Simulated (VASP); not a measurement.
# SrAl15O24 (a cell with a defect) (Corundum) in VASP: single point with PBE

Aim: the single point of SrAl15O24 (a cell with a defect) (Corundum) with PBE.

Everything below comes from runs of VASP 6.6.1. Logs are shortened: lines on timing, memory, paths and dates and some standing lists are left out, and cuts for length are marked.

**1. Starting point**

The cell holds a defect, 40 atoms: a = 6.999 Å, b = 6.999 Å, c = 6.999 Å, α = 85.72°, β = 85.72°, γ = 85.72°.

**2. Single point, PBE, collinear spin, typed start**

Contents of INCAR:

```
SYSTEM = SrAl15O24
ALGO = Normal ; EDIFF = 1E-7
ENCUT = 520 ; GGA = PE
ISIF = 2 ; ISMEAR = -1
ISPIN = 2 ; LASPH = .TRUE.
LCHARG = .TRUE. ; LELF = .TRUE.
LORBIT = 11 ; LREAL = Auto
LVHAR = .TRUE. ; LWAVE = .FALSE.
MAGMOM = 1 0 0 0 0 0 0 0 0 0 0 0 0 0 0 0 0 0 0 0 0 0 0 0 0 0 0 0 0 0 0 0 0 0 0 0 0 0 0 0 ; NBANDS = 130
NELM = 150 ; PREC = Accurate
SIGMA = 0.01
```

Contents of KPOINTS:

```
k-points
0
G
  3 3 3
  0 0 0
```

Contents of POSCAR:

```
SrAl15O24
1.0
   -4.7605000000     -2.7484759565      4.3318666667
    4.7605000000     -2.7484759565      4.3318666667
    0.0000000000      5.4969519129      4.3318666667
Sr Al O
1 15 24
Direct
    0.3930877033      0.3930877033      0.3930877033
    0.8527251478      0.8549256779      0.3497270629
    0.8549256779      0.3497270629      0.8527251478
    0.3497270629      0.8527251478      0.8549256779
    0.1599360597      0.1599360597      0.1599360597
    0.6539567375      0.6551408238      0.1373163609
    0.6551408238      0.1373163609      0.6539567375
    0.1373163609      0.6539567375      0.6551408238
    0.6474161804      0.6474161804      0.6474161804
    0.1451601359      0.1426314496      0.6514142572
    0.1426314496      0.6514142572      0.1451601359
    0.6514142572      0.1451601359      0.1426314496
    0.8506865324      0.8506865324      0.8506865324
    0.3479948081      0.3530906610      0.8601275951
    0.3530906610      0.8601275951      0.3479948081
    0.8601275951      0.3479948081      0.3530906610
    0.5877698333      0.3999506394      0.7376190617
    0.0940400559      0.9002133428      0.7501195392
    0.0872450041      0.4095365715      0.2408644321
    0.6032164117      0.9046251992      0.2474864132
    0.7376190617      0.5877698333      0.3999506394
    0.2408644321      0.0872450041      0.4095365715
    0.2474864132      0.6032164117      0.9046251992
    0.7501195392      0.0940400559      0.9002133428
    0.3999506394      0.7376190617      0.5877698333
    0.9046251992      0.2474864132      0.6032164117
    0.9002133428      0.7501195392      0.0940400559
    0.4095365715      0.2408644321      0.0872450041
    0.4019825291      0.6470638201      0.2055290644
    0.9153860651      0.0908344697      0.2389715548
    0.8945555883      0.5961563822      0.7548785597
    0.4028288944      0.0931066176      0.7406827571
    0.2055290644      0.4019825291      0.6470638201
    0.7548785597      0.8945555883      0.5961563822
    0.7406827571      0.4028288944      0.0931066176
    0.2389715548      0.9153860651      0.0908344697
    0.6470638201      0.2055290644      0.4019825291
    0.0931066176      0.7406827571      0.4028288944
    0.0908344697      0.2389715548      0.9153860651
    0.5961563822      0.7548785597      0.8945555883
```

Potentials or basis: VASP PAW PBE potentials, release 64 (Sr_sv, Al, O).

Started as:

```sh
$ cat potpaw_PBE.64/Sr_sv/POTCAR potpaw_PBE.64/Al/POTCAR potpaw_PBE.64/O/POTCAR > POTCAR
$ mpirun -np 1 vasp_std > vasp.out
```

OUTCAR:

```text
SYSTEM = SrAl15O24
   EDIFF = 1E-7
   ENCUT = 520
   GGA = PE
   ISIF = 2
   ISMEAR = -1
   ISPIN = 2
   LASPH = .TRUE.
   LORBIT = 11
   LREAL = Auto
   NELM = 150
   PREC = Accurate

 ion  position               nearest neighbor table
   1  0.393  0.393  0.393-  33 2.13  29 2.13  37 2.13  28 2.45  19 2.45  22 2.45  17 2.86  25 2.86
                            21 2.86  12 2.98  11 2.98  10 2.98   5 3.03   8 3.07   7 3.07   6 3.07
   2  0.853  0.855  0.350-  30 1.84  34 1.84  38 1.86  20 1.93  27 1.98  21 2.09   6 2.65  11 2.76
                            12 2.77   9 2.82   7 3.18   8 3.21   5 3.28
   3  0.855  0.350  0.853-  39 1.84  31 1.84  35 1.86  26 1.93  24 1.98  17 2.09   7 2.65  12 2.76
                            10 2.77   9 2.82   8 3.18   6 3.21   5 3.28
   4  0.350  0.853  0.855-  36 1.84  40 1.84  32 1.86  23 1.93  18 1.98  25 2.09   8 2.65  10 2.76
                            11 2.77   9 2.82   6 3.18   7 3.21   5 3.28
   5  0.160  0.160  0.160-  39 1.85  36 1.85  30 1.85  22 1.90  19 1.90  28 1.90  14 2.72  16 2.72
                            15 2.72   1 3.03   3 3.28   4 3.28   2 3.28
   6  0.654  0.655  0.137-  29 1.80  40 1.85  35 1.86  27 1.89  20 1.96  21 1.98   2 2.65  13 2.69
                            15 2.84  16 2.89   1 3.07   4 3.18   3 3.21
   7  0.655  0.137  0.654-  37 1.80  34 1.85  32 1.86  24 1.89  26 1.96  17 1.98   3 2.65  13 2.69
                            16 2.84  14 2.89   1 3.07   2 3.18   4 3.21
   8  0.137  0.654  0.655-  33 1.80  31 1.85  38 1.86  18 1.89  23 1.96  25 1.98   4 2.65  13 2.69
                            14 2.84  15 2.89   1 3.07   3 3.18   2 3.21
   9  0.647  0.647  0.647-  21 1.86  25 1.86  17 1.86  40 1.94  31 1.94  34 1.94  13 2.64   2 2.82
                             4 2.82   3 2.82  15 3.25  16 3.25  14 3.25   1 3.31
  10  0.145  0.143  0.651-  26 1.83  22 1.83  18 1.83  33 1.89  32 1.95  39 2.01  14 2.69   4 2.76
                             3 2.77   1 2.98  13 3.18  16 3.19  15 3.21
  11  0.143  0.651  0.145-  23 1.83  19 1.83  27 1.83  29 1.89  38 1.95  36 2.01  15 2.69   2 2.76
                             4 2.77   1 2.98  13 3.18  14 3.19  16 3.21
  12  0.651  0.145  0.143-  20 1.83  28 1.83  24 1.83  37 1.89  35 1.95  30 2.01  16 2.69   3 2.76
                             2 2.77   1 2.98  13 3.18  15 3.19  14 3.21
  13  0.851  0.851  0.851-  27 1.84  24 1.84  18 1.84  34 1.95  31 1.95  40 1.95   9 2.64   6 2.69
                             7 2.69   8 2.69  11 3.18  12 3.18  10 3.18
  14  0.348  0.353  0.860-  28 1.79  33 1.85  17 1.87  23 1.88  39 2.02  32 2.06  10 2.69   5 2.72
                             8 2.84   7 2.89  11 3.19  12 3.21   9 3.25   1 3.25   1 3.80
  15  0.353  0.860  0.348-  22 1.79  29 1.85  25 1.87  20 1.88  36 2.02  38 2.06  11 2.69   5 2.72
                             6 2.84   8 2.89  12 3.19  10 3.21   9 3.25   1 3.25   1 3.80
  16  0.860  0.348  0.353-  19 1.79  37 1.85  21 1.87  26 1.88  30 2.02  35 2.06  12 2.69   5 2.72
                             7 2.84   6 2.89  10 3.19  11 3.21   9 3.25   1 3.25   1 3.80
  17  0.588  0.400  0.738-   9 1.86  14 1.87   7 1.98   3 2.09   1 2.86
  18  0.094  0.900  0.750-  10 1.83  13 1.84   8 1.89   4 1.98
  19  0.087  0.410  0.241-  16 1.79  11 1.83   5 1.90   1 2.45
[... 7 lines left out ...]
  27  0.900  0.750  0.094-  11 1.83  13 1.84   6 1.89   2 1.98
  28  0.410  0.241  0.087-  14 1.79  12 1.83   5 1.90   1 2.45
  29  0.402  0.647  0.206-   6 1.80  15 1.85  11 1.89   1 2.13
  30  0.915  0.091  0.239-   2 1.84   5 1.85  12 2.01  16 2.02
  31  0.895  0.596  0.755-   3 1.84   8 1.85   9 1.94  13 1.95
  32  0.403  0.093  0.741-   4 1.86   7 1.86  10 1.95  14 2.06   1 3.09
  33  0.206  0.402  0.647-   8 1.80  14 1.85  10 1.89   1 2.13
  34  0.755  0.895  0.596-   2 1.84   7 1.85   9 1.94  13 1.95
  35  0.741  0.403  0.093-   3 1.86   6 1.86  12 1.95  16 2.06   1 3.09
  36  0.239  0.915  0.091-   4 1.84   5 1.85  11 2.01  15 2.02
  37  0.647  0.206  0.402-   7 1.80  16 1.85  12 1.89   1 2.13
  38  0.093  0.741  0.403-   2 1.86   8 1.86  11 1.95  15 2.06   1 3.09
  39  0.091  0.239  0.915-   3 1.84   5 1.85  10 2.01  14 2.02
  40  0.596  0.755  0.895-   4 1.84   6 1.85   9 1.94  13 1.95

  LATTYP: Found a trigonal (rhomboedric) cell.
 ALAT       =     6.9986819582
 COS(alpha) =     0.0746572682

  Lattice vectors:

 A1 = (  -4.7605000000,  -2.7484759565,   4.3318666667)
 A2 = (   4.7605000000,  -2.7484759565,   4.3318666667)
 A3 = (   0.0000000000,   5.4969519129,   4.3318666667)

Analysis of symmetry for initial positions (statically):
=====================================================================
 Subroutine PRICEL returns:
 Original cell was already a primitive cell.

 Routine SETGRP: Setting up the symmetry group for a
 trigonal (rhombohedral) supercell.

 Subroutine GETGRP returns: Found  3 space group operations
 (whereof  3 operations were pure point group operations)
 out of a pool of 12 trial point group operations.

The static configuration has the point symmetry C_3 .

Analysis of symmetry for dynamics (positions and initial velocities):
=====================================================================
 Subroutine PRICEL returns:
 Original cell was already a primitive cell.

 Routine SETGRP: Setting up the symmetry group for a
 trigonal (rhombohedral) supercell.

 Subroutine GETGRP returns: Found  3 space group operations
 (whereof  3 operations were pure point group operations)
[... 172 lines left out ...]
   NELM   =    150;   NELMIN=  2; NELMDL= -5     # of ELM steps
   EDIFF  = 0.1E-06   stopping-criterion for ELM
   LREAL  =      T    real-space projection
   EDIFFG = 0.1E-05   stopping-criterion for IOM
   NSW    =      0    number of steps for IOM
   IBRION =     -1    ionic relax: 0-MD 1-quasi-New 2-CG
   NFREE  =      0    steps in history (QN), initial steepest desc. (CG)
   ISIF   =      2    stress and relaxation
   ISYM   =      2    0-nonsym 1-usesym 2-fastsym
   POTIM  = 0.5000    time-step for ionic-motion
   TEBEG  =    0.0;   TEEND  =   0.0 temperature during run
   PSTRESS=    0.0 pullay stress
   NELECT =     199.0000    total number of electrons
   NUPDOWN=      -1.0000    fix difference up-down
   EMIN   =  10.00;   EMAX   =-10.00  energy-range for DOS
   EFERMI =   0.00;   METHOD = LEGACY
   ISMEAR =    -1;   SIGMA  =   0.01  broadening in eV -4-tet -1-fermi 0-gaus
   EFERMI_NEDOS =   21; number of points for ismear=-14 and -15
   IALGO  =     38    algorithm
   IMIX   =      4    mixing-type and parameters
     AMIX     =   0.40;   BMIX     =  1.00
     AMIX_MAG =   1.60;   BMIX_MAG =  1.00
  volume/ion in A,a.u.               =       8.50        57.37
  Fermi-wavevector in a.u.,A,eV,Ry     =   1.369311  2.587623 25.511112  1.875014
  Thomas-Fermi vector in A             =   2.495198
   LORBIT       =     11    0 simple, 1 ext, 2 COOP (PROOUT), +10 PAW based schemes
   GGA     = PE    functional components
   LHFCALC =     F    Hartree Fock is set to
   AEXX    =    0.0000 exact exchange contribution
   IVDW    =     0    specifies the selected vdW correction
   LEPSILON=     F    determine dielectric tensor
   LRPA    =     F    only Hartree local field effects (RPA)
 spin polarized calculation
  energy-cutoff  :      520.00
  volume of cell :      340.07
 maximum number of plane-waves:      9172
 NGX is ok and might be reduce to    54
   NGX = 27   NGY = 27   NGZ = 27

 number of electron     199.0000010 magnetization       1.0000386

 Free energy of the ion-electron system (eV)
  ---------------------------------------------------
  ext. energy  EPLUGINS =         0.00000000
  ---------------------------------------------------
  free energy    TOTEN  =      -289.66804983 eV

  energy without entropy =     -289.66520805  energy(sigma->0) =     -289.66662894

 E-fermi :   6.7374     XC(G=0): -11.7914

 val. band max:        6.6404497723   @ k =  -0.3333   0.3333   0.3333
 cond. band min:       6.7452026164   @ k =  -0.3333   0.3333   0.0000
 fundamental gap:      0.1047528442
 Fermi energy:         6.7374273000

 spin component 1

 k-point     1 :       0.0000    0.0000    0.0000
  band No.  band energies     occupation
      1     -24.5436      1.00000
      2     -13.2622      1.00000
      3     -12.4324      1.00000
      4     -12.4324      1.00000
      5     -11.9693      1.00000
      6     -11.6192      1.00000
[... 673 lines left out ...]
    110      15.9982      0.00000
    111      16.0732      0.00000
 Fermi energy:         6.7374273000

 spin component 2

 k-point     1 :       0.0000    0.0000    0.0000
  band No.  band energies     occupation
      1     -24.5036      1.00000
      2     -13.2205      1.00000
      3     -12.3184      1.00000
      4     -12.3184      1.00000
      5     -11.9075      1.00000
      6     -11.5608      1.00000
[... 673 lines left out ...]
    110      16.0186      0.00000
    111      16.0908      0.00000
 [bands above 111 left out]

------------------------ aborting loop because EDIFF is reached ----------------------------------------

  FORCE on cell =-STRESS in cart. coord.  units (eV):
  Direction    XX          YY          ZZ          XY          YZ          ZX
  --------------------------------------------------------------------------------------
  -------------------------------------------------------------------------------------
  Total       44.5770554     44.5770554     31.7906117     -0.0000001     -0.0000000      0.0000000
  in kB      210.0153879    210.0153879    149.7747571     -0.0000002     -0.0000000      0.0000000
  external PRESSURE =     189.9351776 kB  Pullay stress =       0.0000000 kB

 VOLUME and BASIS-vectors are now :
 -----------------------------------------------------------------------------
  energy-cutoff  :      520.00
  volume of cell :      340.07
      direct lattice vectors                 reciprocal lattice vectors
    -4.760500000 -2.748475957  4.331866667    -0.105030984 -0.060639667  0.076949121
     4.760500000 -2.748475957  4.331866667     0.105030984 -0.060639667  0.076949121
     0.000000000  5.496951913  4.331866667     0.000000000  0.121279334  0.076949121

 POSITION                                       TOTAL-FORCE (eV/Angst)
 -----------------------------------------------------------------------------------
      0.00000     -0.00000      5.10841        -0.000000      0.000000     -0.012359
      0.01048     -2.77100      8.91229         0.002858     -0.008918     -0.000756
     -2.40500      1.37643      8.91229        -0.009152      0.001984     -0.000756
      2.39452      1.39457      8.91229         0.006294      0.006934     -0.000756
      0.00000     -0.00000      2.07847        -0.000000     -0.000000      0.003527
      0.00564     -2.84320      6.26567        -0.010167     -0.010601     -0.004525
[... 32 lines left out ...]
      0.70521      4.12537      5.39401        -0.002193     -0.006503      0.003026
      0.75560      1.20404      9.72760         0.005651     -0.010955     -0.008261
 -----------------------------------------------------------------------------------
    total drift:                               -0.000000      0.000001      0.021730

  FREE ENERGIE OF THE ION-ELECTRON SYSTEM (eV)
  ---------------------------------------------------
  free  energy   TOTEN  =      -289.6680498333 eV

  energy  without entropy=     -289.6652080503  energy(sigma->0) =     -289.66662894

 total charge

# of ion       s       p       d       tot
------------------------------------------
    1        2.045   5.890   0.512   8.447
    2        0.314   0.401   0.000   0.715
    3        0.314   0.401   0.000   0.715
    4        0.314   0.401   0.000   0.715
    5        0.320   0.433   0.000   0.753
    6        0.318   0.424   0.000   0.742
[... 32 lines left out ...]
   39        1.558   3.611   0.000   5.169
   40        1.550   3.666   0.000   5.216
--------------------------------------------------
tot         44.067  99.678   0.512 144.257

 magnetization (x)

# of ion       s       p       d       tot
------------------------------------------
    1       -0.001   0.029   0.016   0.044
    2       -0.000  -0.000   0.000  -0.001
    3       -0.000  -0.000   0.000  -0.001
    4       -0.000  -0.000   0.000  -0.001
    5       -0.001   0.002   0.000   0.000
    6       -0.000  -0.001   0.000  -0.001
[... 32 lines left out ...]
   39        0.002   0.112   0.000   0.114
   40        0.000   0.004   0.000   0.004
--------------------------------------------------
tot          0.005   0.855   0.016   0.875
```

Wall time 18 min (1 thread of Intel Xeon Platinum 8259CL at 2.50GHz (Skylake/Cascade Lake), shared host); peak memory 0.73 GiB.

Results:

```yaml
Free_energy: -289.6680 eV
Pressure: 19.0 GPa
Largest_force: 0.147 eV/Å
Band_gap_on_the_k_mesh: none (metal or under the smearing width)
Net_moment: 1.00 μB per cell
Site_moments: Sr +0.04; Al -0.00, +0.00; O +0.00, +0.01, +0.13, +0.11 μB
Valence_electrons_inside_the_program's_atomic_spheres: Sr 8.45; Al 0.71, 0.75, 0.74, 0.72; O 5.17, 5.22, 5.20, 5.21, 5.23, 5.18
```

Forces in eV/Å, atoms in the order of the input:
```
Sr   0.000  0.000 -0.012
Al   0.003 -0.009 -0.001
Al  -0.009  0.002 -0.001
Al   0.006  0.007 -0.001
Al   0.000  0.000  0.004
Al  -0.010 -0.011 -0.005
Al  -0.004  0.014 -0.005
Al   0.014 -0.004 -0.005
Al   0.000  0.000  0.001
Al  -0.005  0.012 -0.003
Al   0.013 -0.002 -0.003
Al  -0.008 -0.010 -0.003
Al   0.000  0.000  0.020
Al   0.007  0.008  0.011
Al   0.003 -0.011  0.011
Al  -0.011  0.002  0.011
O    0.003  0.002  0.006
O   -0.006 -0.001 -0.005
O    0.014 -0.007 -0.027
O    0.001  0.015 -0.002
O   -0.003  0.002  0.006
O   -0.001  0.016 -0.027
O   -0.013 -0.007 -0.002
O    0.004 -0.004 -0.005
O    0.000 -0.004  0.006
O    0.013 -0.008 -0.002
O    0.002  0.005 -0.005
O   -0.013 -0.009 -0.027
O    0.080 -0.123  0.020
O    0.007  0.001  0.003
O    0.007  0.010 -0.008
O   -0.013 -0.015  0.006
O    0.066  0.130  0.020
O   -0.012  0.001 -0.008
O    0.020 -0.003  0.006
O   -0.005  0.005  0.003
O   -0.146 -0.008  0.020
O   -0.007  0.019  0.006
O   -0.002 -0.007  0.003
O    0.006 -0.011 -0.008
```

Caveat: so large a pressure means that the cell lies far from this level's equilibrium, or that cutoff or potentials fall short.
